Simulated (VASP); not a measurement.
# SnTe, response to an epitaxial strain: which settings are enough?

SnTe, Pm-3m (no. 221), 2 atoms in the cell. PBE, relaxations at fixed in-plane lattice; PAW potentials Te, Sn_d (PBE set). VASP 6.6.1.

Wanted: D ln c / d ln a, c relaxed at each in-plane lattice within 0.03 d ln c / d ln a; biaxial modulus within 3 %.

The series start from Cutoff ENCUT (eV): 350; k mesh: 6 × 6 × 6; EDIFFG: -0.002; Largest in-plane strain: 0.02. Each series keeps the choices made before it, and each single choice may use up half of a tolerance. Times cover all steps of a run.

## Cutoff ENCUT (eV)

| Cutoff ENCUT (eV) | D ln c / d ln a, c relaxed at each in-plane lattice (d ln c / d ln a) | Biaxial modulus (GPa) | Time (s) |
|---|---|---|---|
| 200 | -1.420 | 11.41 | 100 |
| 250 | -1.983 | 9.67 | 96 |
| 300 | -2.030 | 7.26 | 123 |
| 350 | -2.018 | 7.98 | 128 |
| 400 | -2.013 | 8.5 | 142 |
| 450 (reference) | -2.013 | 8.61 | 135 |

Chosen: 400, the loosest value from which every tighter one stays within half of the tolerance.

## k mesh

| k mesh | D ln c / d ln a, c relaxed at each in-plane lattice (d ln c / d ln a) | Biaxial modulus (GPa) | Time (s) |
|---|---|---|---|
| 3 × 3 × 3 | -0.173 | 124.4 | 53 |
| 5 × 5 × 5 | -1.571 | 22.1 | 91 |
| 6 × 6 × 6 | -2.013 | 8.5 | 142 |
| 8 × 8 × 8 (reference) | -1.383 | 39.95 | 205 |

Chosen: 8 × 8 × 8; the next looser run is off by more than half of the tolerance, so convergence isn't shown beyond this value.

## EDIFFG

| EDIFFG | D ln c / d ln a, c relaxed at each in-plane lattice (d ln c / d ln a) | Biaxial modulus (GPa) | Time (s) |
|---|---|---|---|
| -0.05 | -1.213 | 47.92 | 134 |
| -0.02 | -1.256 | 44.93 | 147 |
| -0.01 | -1.312 | 42.9 | 166 |
| -0.005 | -1.341 | 41.84 | 180 |
| -0.002 | -1.383 | 39.95 | 205 |
| -0.0005 (reference) | -1.389 | 39.63 | 234 |

Chosen: -0.002.

## Largest in-plane strain

| Largest in-plane strain | D ln c / d ln a, c relaxed at each in-plane lattice (d ln c / d ln a) | Biaxial modulus (GPa) | Time (s) |
|---|---|---|---|
| 0.03 | -1.437 | 39.25 | 200 |
| 0.02 | -1.383 | 39.95 | 205 |
| 0.01 | -1.256 | 47.18 | 170 |
| 0.005 (reference) | -0.745 | 79.57 | 138 |

Chosen: 0.005; the next looser run is off by more than half of the tolerance, so convergence isn't shown beyond this value.

## All choices together

| Input | D ln c / d ln a, c relaxed at each in-plane lattice (d ln c / d ln a) | Biaxial modulus (GPa) | Time (s) |
|---|---|---|---|
| only the atoms relax, so c stays (naive) | 0.000 | 94.6 | 44 |
| chosen settings | -0.745 | 79.57 | 138 |
| reference settings throughout | -0.771 | 78.37 | 146 |

The chosen settings stay within the tolerance of the reference run, but the reference itself isn't shown to be converged in: k mesh, Largest in-plane strain.

## The input

INCAR.step1:
```
SYSTEM = SnTe
PREC = Accurate ; ENCUT = 400
EDIFF = 1E-8 ; ISMEAR = 0
SIGMA = 0.05 ; LREAL = .FALSE.
LASPH = .TRUE. ; NELM = 100
ALGO = Normal ; LWAVE = .FALSE.
LCHARG = .FALSE. ; IBRION = 2
NSW = 60 ; ISIF = 3
EDIFFG = -0.002 ; POTIM = 0.5
KPAR = 4
```

INCAR.step2, as INCAR.step1 but for:
```
+ LATTICE_CONSTRAINTS = .FALSE. .FALSE. .TRUE.
```

KPOINTS:
```
Automatic mesh
0
Gamma
  8 8 8
  0 0 0
```

POSCAR.step1:
```
SnTe
1.0
    3.9047000000      0.0000000000      0.0000000000
    0.0000000000      3.9047000000      0.0000000000
    0.0000000000      0.0000000000      3.9047000000
Te Sn
1 1
Direct
    0.5000000000      0.5000000000      0.5000000000
    0.0000000000      0.0000000000      0.0000000000
```

POSCAR.step2:
```
SnTe
1.0
    3.8928622270      0.0000000000      0.0000000000
    0.0000000000      3.8928622270      0.0000000000
    0.0000000000      0.0000000000      3.8928622270
Te Sn
1 1
Direct
    0.5000000000      0.5000000000      0.5000000000
    0.0000000000      0.0000000000      0.0000000000
```

POSCAR.step4:
```
SnTe
1.0
    3.8733979159      0.0000000000      0.0000000000
    0.0000000000      3.8733979159      0.0000000000
    0.0000000000      0.0000000000      3.8928622270
Te Sn
1 1
Direct
    0.5000000000      0.5000000000      0.5000000000
    0.0000000000      0.0000000000      0.0000000000
```

POSCAR.step6:
```
SnTe
1.0
    3.8831300715      0.0000000000      0.0000000000
    0.0000000000      3.8831300715      0.0000000000
    0.0000000000      0.0000000000      3.8928622270
Te Sn
1 1
Direct
    0.5000000000      0.5000000000      0.5000000000
    0.0000000000      0.0000000000      0.0000000000
```

POSCAR.step8:
```
SnTe
1.0
    3.9025943826      0.0000000000      0.0000000000
    0.0000000000      3.9025943826      0.0000000000
    0.0000000000      0.0000000000      3.8928622270
Te Sn
1 1
Direct
    0.5000000000      0.5000000000      0.5000000000
    0.0000000000      0.0000000000      0.0000000000
```

POSCAR.step10:
```
SnTe
1.0
    3.9123265382      0.0000000000      0.0000000000
    0.0000000000      3.9123265382      0.0000000000
    0.0000000000      0.0000000000      3.8928622270
Te Sn
1 1
Direct
    0.5000000000      0.5000000000      0.5000000000
    0.0000000000      0.0000000000      0.0000000000
```

Commands (each step's output is kept before the next begins):
```
cat potpaw_PBE.64/Te/POTCAR potpaw_PBE.64/Sn_d/POTCAR > POTCAR
cp INCAR.step1 INCAR
cp POSCAR.step1 POSCAR
mpirun -np 4 vasp_std > vasp.out
# POSCAR: the relaxed cell with a and b scaled by 1
cp INCAR.step2 INCAR
cp POSCAR.step2 POSCAR
mpirun -np 4 vasp_std > vasp.out
cp CONTCAR POSCAR
mpirun -np 4 vasp_std > vasp.out
# POSCAR: the relaxed cell with a and b scaled by 0.995
cp POSCAR.step4 POSCAR
mpirun -np 4 vasp_std > vasp.out
cp CONTCAR POSCAR
mpirun -np 4 vasp_std > vasp.out
# POSCAR: the relaxed cell with a and b scaled by 0.9975
cp POSCAR.step6 POSCAR
mpirun -np 4 vasp_std > vasp.out
cp CONTCAR POSCAR
mpirun -np 4 vasp_std > vasp.out
# POSCAR: the relaxed cell with a and b scaled by 1.0025
cp POSCAR.step8 POSCAR
mpirun -np 4 vasp_std > vasp.out
cp CONTCAR POSCAR
mpirun -np 4 vasp_std > vasp.out
# POSCAR: the relaxed cell with a and b scaled by 1.005
cp POSCAR.step10 POSCAR
mpirun -np 4 vasp_std > vasp.out
cp CONTCAR POSCAR
mpirun -np 4 vasp_std > vasp.out
```

The chosen input took VASP 6.6.1 138 s on 4 cores (AMD EPYC 7R13 (Zen 3)), a shared host.

## An input that fails: the whole cell relaxes, so the strain is gone

It runs to its end, but against the unchanged starting input it is off by 1.792 d ln c / d ln a in the D ln c / d ln a, c relaxed at each in-plane lattice, 101 % in the biaxial modulus.

Changes against the starting input:
```
(steps 2 and 3 and 4 and 5 and 6 and 7 and 8 and 9 and 10 and 11)
- LATTICE_CONSTRAINTS = .FALSE. .FALSE. .TRUE.
```
